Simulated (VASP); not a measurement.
# LaBi2ClO4 (P4/mmm) in VASP: settings compared

The runs below take LaBi2ClO4 through relaxation of cell and atoms, single point, with PBEsol+U, PBEsol.

Everything below comes from runs of VASP 6.6.1. Logs are shortened: lines on timing, memory, paths and dates and some standing lists are left out, and cuts for length are marked.

### Step 1. The cell of the first run

The structure is tetragonal, space group P4/mmm (No. 123). The conventional cell has a = 3.989 Å, b = 3.989 Å, c = 9.333 Å, α = 90.00°, β = 90.00°, γ = 90.00°. Bi (site symmetry 4mm) has 4 O at 2.27 Å within 3.0 Å. La (site symmetry 4/mmm) has 8 O at 2.50 Å within 3.3 Å. Cl (site symmetry 4/mmm) has 8 Bi at 3.50 Å and 8 O at 3.73 Å and 4 Cl at 3.99 Å and 2 La at 4.67 Å within 4.7 Å. Within 3.1 Å of O (site symmetry 2mm) lie 2 Bi at 2.27 Å and 2 La at 2.50 Å and 5 O at 2.82 to 3.02 Å.

### Step 2. Relaxation of cell and atoms, PBEsol+U

File INCAR:

```
SYSTEM = LaBi2ClO4
  PREC = Accurate
  ENCUT = 600
  EDIFF = 1E-6
  ISMEAR = -1
  SIGMA = 0.05
  LREAL = .FALSE.
  LASPH = .TRUE.
  NELM = 150
  ALGO = Normal
  ISIF = 3
  LWAVE = .FALSE.
  LCHARG = .FALSE.
  LMAXMIX = 6
  LDAU = .TRUE.
  LDAUTYPE = 2
  LDAUL = -1 3 -1 -1
  LDAUU = 0 1 0 0
  LDAUJ = 0 0 0 0
  LDAUPRINT = 1
  GGA = PS
  IBRION = 2
  NSW = 60
  EDIFFG = -0.01
```

File KPOINTS:

```
Automatic mesh
0
G
  7 7 3
  0 0 0
```

File POSCAR:

```
LaBi2ClO4
1.0
    3.9888970000      0.0000000000      0.0000000000
    0.0000000000      3.9888970000      0.0000000000
    0.0000000000      0.0000000000      9.3331850000
Bi La Cl O
2 1 1 4
Direct
    0.5000000000      0.5000000000      0.7216230000
    0.5000000000      0.5000000000      0.2783770000
    0.0000000000      0.0000000000      0.0000000000
    0.0000000000      0.0000000000      0.5000000000
    0.5000000000      0.0000000000      0.8383440000
    0.5000000000      0.0000000000      0.1616560000
    0.0000000000      0.5000000000      0.8383440000
    0.0000000000      0.5000000000      0.1616560000
```

Potentials or basis: VASP PAW PBE potentials, release 64 (Bi_d, La, Cl, O).

Launch:

```sh
$ cat potpaw_PBE.64/Bi_d/POTCAR potpaw_PBE.64/La/POTCAR potpaw_PBE.64/Cl/POTCAR potpaw_PBE.64/O/POTCAR > POTCAR
$ mpirun -np 1 vasp_std > vasp.out
```

OUTCAR:

```text
SYSTEM = LaBi2ClO4
   PREC = Accurate
   ENCUT = 600
   EDIFF = 1E-6
   ISMEAR = -1
   LREAL = .FALSE.
   LASPH = .TRUE.
   NELM = 150
   ISIF = 3
   GGA = PS
   IBRION = 2
   NSW = 60
   EDIFFG = -0.01

 ion  position               nearest neighbor table
   1  0.500  0.500  0.722-   5 2.27   7 2.27   5 2.27   7 2.27
   2  0.500  0.500  0.278-   6 2.27   8 2.27   6 2.27   8 2.27
   3  0.000  0.000  0.000-   5 2.50   6 2.50   7 2.50   8 2.50   7 2.50   8 2.50   5 2.50   6 2.50

   4  0.000  0.000  0.500-
   5  0.500  0.000  0.838-   1 2.27   1 2.27   3 2.50   3 2.50
   6  0.500  0.000  0.162-   2 2.27   2 2.27   3 2.50   3 2.50
   7  0.000  0.500  0.838-   1 2.27   1 2.27   3 2.50   3 2.50
   8  0.000  0.500  0.162-   2 2.27   2 2.27   3 2.50   3 2.50

  LATTYP: Found a simple tetragonal cell.
 ALAT       =     3.9888970000
 C/A-ratio  =     2.3397909247

  Lattice vectors:

 A1 = (   3.9888970000,   0.0000000000,   0.0000000000)
 A2 = (   0.0000000000,   3.9888970000,   0.0000000000)
 A3 = (   0.0000000000,   0.0000000000,   9.3331850000)

Analysis of symmetry for initial positions (statically):
=====================================================================
 Subroutine PRICEL returns:
 Original cell was already a primitive cell.

 Routine SETGRP: Setting up the symmetry group for a
 simple tetragonal supercell.

 Subroutine GETGRP returns: Found 16 space group operations
 (whereof 16 operations were pure point group operations)
 out of a pool of 16 trial point group operations.

The static configuration has the point symmetry D_4h.

Analysis of symmetry for dynamics (positions and initial velocities):
=====================================================================
 Subroutine PRICEL returns:
 Original cell was already a primitive cell.

 Routine SETGRP: Setting up the symmetry group for a
 simple tetragonal supercell.

 Subroutine GETGRP returns: Found 16 space group operations
 (whereof 16 operations were pure point group operations)
 out of a pool of 16 trial point group operations.

The dynamic configuration has the point symmetry D_4h.

 Subroutine INISYM returns: Found 16 space group operations
 (whereof 16 operations are pure point group operations),
 and found     1 'primitive' translations

----------------------------------------------------------------------------------------

                                     Primitive cell

  volume of cell :     148.5031

  direct lattice vectors                    reciprocal lattice vectors
     3.988897000  0.000000000  0.000000000     0.250695869  0.000000000  0.000000000
     0.000000000  3.988897000  0.000000000     0.000000000  0.250695869  0.000000000
     0.000000000  0.000000000  9.333185000     0.000000000  0.000000000  0.107144560

  length of vectors
     3.988897000  3.988897000  9.333185000     0.250695869  0.250695869  0.107144560

  position of ions in fractional coordinates (direct lattice)
     0.500000000  0.500000000  0.721623000
     0.500000000  0.500000000  0.278377000
     0.000000000  0.000000000  0.000000000
     0.000000000  0.000000000  0.500000000
     0.500000000  0.000000000  0.838344000
     0.500000000  0.000000000  0.161656000
[... 109 lines left out ...]
   GGA     = PS    functional components
   LHFCALC =     F    Hartree Fock is set to
   AEXX    =    0.0000 exact exchange contribution
   IVDW    =     0    specifies the selected vdW correction
   LEPSILON=     F    determine dielectric tensor
   LRPA    =     F    only Hartree local field effects (RPA)
 conjugate gradient relaxation of ions
 non-spin polarized calculation
  energy-cutoff  :      600.00
  volume of cell :      148.50
 maximum number of plane-waves:      4971
 NGX is ok and might be reduce to    32
   NGX = 15   NGY = 15   NGZ = 37

--------------------------------------- Ionic step        1  -------------------------------------------

 number of electron      72.0000000 magnetization

 Free energy of the ion-electron system (eV)
  ---------------------------------------------------
  ext. energy  EPLUGINS =         0.00000000
  ---------------------------------------------------
  free energy    TOTEN  =       -52.92119512 eV

  energy without entropy =      -52.92119492  energy(sigma->0) =      -52.92119502

------------------------ aborting loop because EDIFF is reached ----------------------------------------

  FORCE on cell =-STRESS in cart. coord.  units (eV):
  Direction    XX          YY          ZZ          XY          YZ          ZX
  --------------------------------------------------------------------------------------
  -------------------------------------------------------------------------------------
  Total       -3.7634635     -3.7634635     -3.4242544      0.0000000      0.0000000      0.0000000
  in kB      -40.6034348    -40.6034348    -36.9437589      0.0000000      0.0000000      0.0000000
  external PRESSURE =     -39.3835429 kB  Pullay stress =       0.0000000 kB
[... 107 lines left out ...]
  FREE ENERGIE OF THE ION-ELECTRON SYSTEM (eV)
  ---------------------------------------------------
  free  energy   TOTEN  =       -52.9876227872 eV

  energy  without entropy=      -52.9876226460  energy(sigma->0) =      -52.98762272

[... ionic steps 4 to 12 ...]

--------------------------------------- Ionic step       13  -------------------------------------------

 number of electron      71.9999979 magnetization

------------------------ aborting loop because EDIFF is reached ----------------------------------------
[... 73 lines left out ...]
  FREE ENERGIE OF THE ION-ELECTRON SYSTEM (eV)
  ---------------------------------------------------
  free  energy   TOTEN  =       -53.0287091815 eV

  energy  without entropy=      -53.0287087224  energy(sigma->0) =      -53.02870895

atom =   3  type =  2  l = 3

 onsite density matrix

spin component  1

  0.0119  0.0000 -0.0043 -0.0000  0.0000  0.0000  0.0000
  0.0000  0.0077 -0.0000 -0.0000 -0.0000  0.0000 -0.0000
 -0.0043 -0.0000  0.0149  0.0000  0.0000 -0.0000 -0.0000
 -0.0000 -0.0000  0.0000  0.0148  0.0000 -0.0000  0.0000
  0.0000 -0.0000  0.0000  0.0000  0.0149 -0.0000  0.0043
  0.0000  0.0000 -0.0000 -0.0000 -0.0000  0.0452  0.0000
  0.0000 -0.0000 -0.0000  0.0000  0.0043  0.0000  0.0119

spin component  2

  0.0119  0.0000 -0.0043 -0.0000  0.0000  0.0000  0.0000
  0.0000  0.0077 -0.0000 -0.0000 -0.0000  0.0000 -0.0000
 -0.0043 -0.0000  0.0149  0.0000  0.0000 -0.0000 -0.0000
 -0.0000 -0.0000  0.0000  0.0148  0.0000 -0.0000  0.0000
  0.0000 -0.0000  0.0000  0.0000  0.0149 -0.0000  0.0043
  0.0000  0.0000 -0.0000 -0.0000 -0.0000  0.0452  0.0000
  0.0000 -0.0000 -0.0000  0.0000  0.0043  0.0000  0.0119

 occupancies and eigenvectors

  o =  0.0077  v =  0.0000  1.0000 -0.0000 -0.0000 -0.0000 -0.0000  0.0000  0.0000  0.0000  0.0000  0.0000  0.0000  0.0000  0.0000      0.0000  0.0000  0.0000  0.0000  0.0000  0.0000  0.0000  0.0000  0.0000  0.0000  0.0000  0.0000  0.0000  0.0000
  o =  0.0077  v =  0.0000  0.0000  0.0000  0.0000  0.0000  0.0000  0.0000  0.0000  1.0000 -0.0000 -0.0000 -0.0000 -0.0000  0.0000      0.0000  0.0000  0.0000  0.0000  0.0000  0.0000  0.0000  0.0000  0.0000  0.0000  0.0000  0.0000  0.0000  0.0000
  o =  0.0088  v =  0.0000  0.0000  0.0000 -0.0000  0.5789 -0.0000 -0.8154  0.0000  0.0000  0.0000  0.0000  0.0000  0.0000  0.0000      0.0000  0.0000  0.0000  0.0000  0.0000  0.0000  0.0000  0.0000  0.0000  0.0000  0.0000  0.0000  0.0000  0.0000
  o =  0.0088  v =  0.0000  0.0000  0.0000  0.0000  0.0000  0.0000  0.0000 -0.8154  0.0000 -0.5789 -0.0000  0.0000  0.0000  0.0000      0.0000  0.0000  0.0000  0.0000  0.0000  0.0000  0.0000  0.0000  0.0000  0.0000  0.0000  0.0000  0.0000  0.0000
  o =  0.0088  v =  0.0000  0.0000  0.0000  0.0000  0.0000  0.0000  0.0000  0.0000  0.0000  0.0000 -0.0000  0.5789 -0.0000 -0.8154      0.0000  0.0000  0.0000  0.0000  0.0000  0.0000  0.0000  0.0000  0.0000  0.0000  0.0000  0.0000  0.0000  0.0000
  o =  0.0088  v = -0.8154  0.0000 -0.5789 -0.0000  0.0000  0.0000  0.0000  0.0000  0.0000  0.0000  0.0000  0.0000  0.0000  0.0000      0.0000  0.0000  0.0000  0.0000  0.0000  0.0000  0.0000  0.0000  0.0000  0.0000  0.0000  0.0000  0.0000  0.0000
  o =  0.0148  v =  0.0000  0.0000  0.0000  0.0000  0.0000  0.0000  0.0000  0.0000  0.0000 -0.0000  1.0000  0.0000 -0.0000 -0.0000      0.0000  0.0000  0.0000  0.0000  0.0000  0.0000  0.0000  0.0000  0.0000  0.0000  0.0000  0.0000  0.0000  0.0000
  o =  0.0148  v =  0.0000  0.0000 -0.0000  1.0000  0.0000 -0.0000 -0.0000  0.0000  0.0000  0.0000  0.0000  0.0000  0.0000  0.0000      0.0000  0.0000  0.0000  0.0000  0.0000  0.0000  0.0000  0.0000  0.0000  0.0000  0.0000  0.0000  0.0000  0.0000
  o =  0.0180  v = -0.5789  0.0000  0.8154  0.0000 -0.0000 -0.0000 -0.0000  0.0000  0.0000  0.0000  0.0000  0.0000  0.0000  0.0000      0.0000  0.0000  0.0000  0.0000  0.0000  0.0000  0.0000  0.0000  0.0000  0.0000  0.0000  0.0000  0.0000  0.0000
  o =  0.0180  v =  0.0000  0.0000  0.0000  0.0000  0.0000  0.0000  0.0000 -0.5789  0.0000  0.8154  0.0000 -0.0000 -0.0000 -0.0000      0.0000  0.0000  0.0000  0.0000  0.0000  0.0000  0.0000  0.0000  0.0000  0.0000  0.0000  0.0000  0.0000  0.0000
  o =  0.0180  v =  0.0000  0.0000 -0.0000  0.0000 -0.8154 -0.0000 -0.5789  0.0000  0.0000  0.0000  0.0000  0.0000  0.0000  0.0000      0.0000  0.0000  0.0000  0.0000  0.0000  0.0000  0.0000  0.0000  0.0000  0.0000  0.0000  0.0000  0.0000  0.0000
  o =  0.0180  v =  0.0000  0.0000  0.0000  0.0000  0.0000  0.0000  0.0000  0.0000  0.0000 -0.0000  0.0000 -0.8154 -0.0000 -0.5789      0.0000  0.0000  0.0000  0.0000  0.0000  0.0000  0.0000  0.0000  0.0000  0.0000  0.0000  0.0000  0.0000  0.0000
  o =  0.0452  v =  0.0000 -0.0000 -0.0000 -0.0000 -0.0000 -1.0000  0.0000  0.0000  0.0000  0.0000  0.0000  0.0000  0.0000  0.0000      0.0000  0.0000  0.0000  0.0000  0.0000  0.0000  0.0000  0.0000  0.0000  0.0000  0.0000  0.0000  0.0000  0.0000
  o =  0.0452  v =  0.0000  0.0000  0.0000  0.0000  0.0000  0.0000  0.0000  0.0000 -0.0000 -0.0000 -0.0000 -0.0000 -1.0000  0.0000      0.0000  0.0000  0.0000  0.0000  0.0000  0.0000  0.0000  0.0000  0.0000  0.0000  0.0000  0.0000  0.0000  0.0000

--------------------------------------- Ionic step       15  -------------------------------------------

 number of electron      71.9999979 magnetization

 Free energy of the ion-electron system (eV)
  ---------------------------------------------------
  ext. energy  EPLUGINS =         0.00000000
  ---------------------------------------------------
  free energy    TOTEN  =       -53.02872870 eV

  energy without entropy =      -53.02872824  energy(sigma->0) =      -53.02872847

 E-fermi :   5.7462     XC(G=0): -10.5500

 val. band max:        5.0898324741   @ k =   0.4286   0.0000   0.3333
 cond. band min:       6.2764733332   @ k =   0.0000   0.0000   0.0000
 fundamental gap:      1.1866408591
 Fermi energy:         5.7461680306

 k-point     1 :       0.0000    0.0000    0.0000
  band No.  band energies     occupation
      1     -24.2816      2.00000
      2     -16.6709      2.00000
      3     -16.6678      2.00000
      4     -16.5657      2.00000
      5     -16.5388      2.00000
      6     -16.5327      2.00000
[... 944 lines left out ...]
  FREE ENERGIE OF THE ION-ELECTRON SYSTEM (eV)
  ---------------------------------------------------
  free  energy   TOTEN  =       -53.0287286960 eV

  energy  without entropy=      -53.0287282404  energy(sigma->0) =      -53.02872847

 reached required accuracy - stopping structural energy minimisation
```

It took 48 min on 1 thread of Intel Xeon 8259CL, shared host; peak memory 0.4 GiB.

Results:

```yaml
Free_energy: -53.0287 eV
Relaxed_volume: 17.42 Å³/atom
Relaxed_cell: a = 3.936 Å, b = 3.936 Å, c = 8.998 Å, α = 90.00°, β = 90.00°, γ = 90.00°
Space_group_after_relaxing_to_0.1_Å: P4/mmm (No. 123)
Energy_gained_by_relaxing: 13.4 meV/atom
Ionic_steps: 15
Pressure_after_relaxing: 0.0 GPa
Band_gap_on_the_k_mesh: 1.19 eV (least direct gap 1.48 eV)
```

Forces on the atoms (eV/Å):
```
Bi   0.000  0.000  0.000
Bi   0.000  0.000  0.000
La   0.000  0.000  0.000
Cl   0.000  0.000  0.000
O    0.000  0.000  0.003
O    0.000  0.000 -0.003
O    0.000  0.000  0.003
O    0.000  0.000 -0.003
```

The path:
```
step  energy change (eV)  largest force (eV/Å)  pressure (GPa)  volume (Å³)
   1              0.0000                0.2761           -3.94       148.50
   2             -0.0031                1.0640            4.00       138.91
   3             -0.0664                0.3701           -0.19       143.52
   4             -0.0766                0.1981           -0.08       142.68
   5             -0.0816                0.2597            0.10       141.55
   6             -0.0892                0.2199            0.10       141.13
   7             -0.1041                0.1014            0.15       139.90
   8             -0.0955                0.1331            0.39       137.43
   9             -0.1071                0.0265            0.23       139.09
  10             -0.1072                0.0203            0.22       139.03
  11             -0.1074                0.0353           -0.20       139.63
  12             -0.1075                0.0305           -0.06       139.41
  13             -0.1075                0.0308           -0.05       139.39
  14             -0.1075                0.0192            0.03       139.38
  15             -0.1075                0.0029            0.01       139.39
```

Final structure:
```
Bi La Cl O
1.0
     3.93574    0.00000    0.00000
     0.00000    3.93574    0.00000
     0.00000    0.00000    8.99848
Bi La Cl O
2 1 1 4
Cartesian
  1.9679 1.9679 6.4124
  1.9679 1.9679 2.5861
  0.0000 0.0000 0.0000
  0.0000 0.0000 4.4992
  1.9679 0.0000 7.4921
  1.9679 0.0000 1.5064
  0.0000 1.9679 7.4921
  0.0000 1.9679 1.5064
```

Eigenvalues of the final occupation matrices:
```tsv
site	spin	trace	eigenvalues
site 3 f	1	0.12	0.01 0.01 0.01 0.01 0.02 0.02 0.05
site 3 f	2	0.12	0.01 0.01 0.01 0.01 0.02 0.02 0.05
```

Caveat: the PAW data sets were made with another functional, which shifts forces and pressure a little; spin-orbit coupling is left out, which moves the levels of the heavy elements; an odd mesh through Γ misses points on the zone boundary, where band edges can lie.

### Step 3. Single point, PBEsol

This run uses another cell than the first one, of 14.71 Å³/atom.

File INCAR:

```
SYSTEM = LaBi2ClO4
PREC     = Accurate       ! precision mode
ENCUT    = 910            ! plane-wave cutoff, eV
EDIFF    = 1E-6           ! SCF threshold, eV
ISMEAR   = -1             ! smearing method
SIGMA    = 0.05           ! smearing width, eV
LREAL    = .False.        ! projectors in reciprocal space
LASPH    = .True.         ! aspherical terms in the spheres
NELM     = 200            ! most SCF steps
ALGO     = Normal         ! electronic algorithm
ISIF     = 2              ! what is computed and relaxed
LWAVE    = .False.        ! write WAVECAR
LCHARG   = .False.        ! write CHGCAR
GGA      = PS             ! functional
NBANDS   = 46             ! bands
GGA_COMPAT= .False.      
LMAXMIX  = 6              ! l up to which the mixer works
```

File KPOINTS:

```
regular mesh
0
Gamma
  7 7 3
  0 0 0
```

File POSCAR:

```
LaBi2ClO4
1.0
    3.7693490409      0.0000000000      0.0000000000
    0.0000000000      3.7693490409      0.0000000000
    0.0000000000      0.0000000000      8.2814297324
Bi La Cl O
2 1 1 4
Direct
    0.5000000000      0.5000000000      0.6933290942
    0.5000000000      0.5000000000      0.3066709058
    0.0000000000      0.0000000000      0.0000000000
    0.0000000000      0.0000000000      0.5000000000
    0.5000000000      0.0000000000      0.8231516751
    0.5000000000      0.0000000000      0.1768483249
    0.0000000000      0.5000000000      0.8231516751
    0.0000000000      0.5000000000      0.1768483249
```

Potentials or basis: VASP PAW PBE potentials, release 64 (Bi_d, La, Cl, O_h).

Launch:

```sh
$ cat potpaw_PBE.64/Bi_d/POTCAR potpaw_PBE.64/La/POTCAR potpaw_PBE.64/Cl/POTCAR potpaw_PBE.64/O_h/POTCAR > POTCAR
$ mpirun -np 1 vasp_std > vasp.out
```

Run time: 6.7 min. Hardware: 1 thread of Intel Xeon Platinum 8375C at 2.90GHz (Ice Lake), shared host; peak memory 0.54 GiB.

It converged, with:

- Free energy: -52.0546 eV
- Pressure: 19.9 GPa
- Largest force: 0.074 eV/Å
- Band gap on the k mesh: 1.00 eV (least direct gap 1.41 eV)

Forces on the atoms (eV/Å):
```
Bi   0.000  0.000 -0.074
Bi   0.000  0.000  0.074
La   0.000  0.000  0.000
Cl   0.000  0.000  0.000
O    0.000  0.000  0.044
O    0.000  0.000 -0.044
O    0.000  0.000  0.044
O    0.000  0.000 -0.044
```

Stress tensor (GPa, compression positive):
```
19.94  0.00  0.00
 0.00 19.94  0.00
 0.00  0.00 19.83
```

Levels at points of the mesh, in eV from the valence-band top:
| k point | band 34 | band 35 | band 36 | band 37 | band 38 | band 39 |
| --- | --- | --- | --- | --- | --- | --- |
| (0.00, 0.00, 0.00) | -0.62 | -0.62 | -0.41 | 1.00 | 5.16 | 5.76 |

Caveat: the cutoff is under 1.25 times the usual one of these potentials, so pressure, stress and relaxed cells hold a basis-set (Pulay) error; the cell stands under pressure; the PAW data sets were made with another functional, which shifts forces and pressure a little; spin-orbit coupling is left out, which moves the levels of the heavy elements; an odd mesh through Γ misses points on the zone boundary, where band edges can lie.

[end of part 1 of 2]
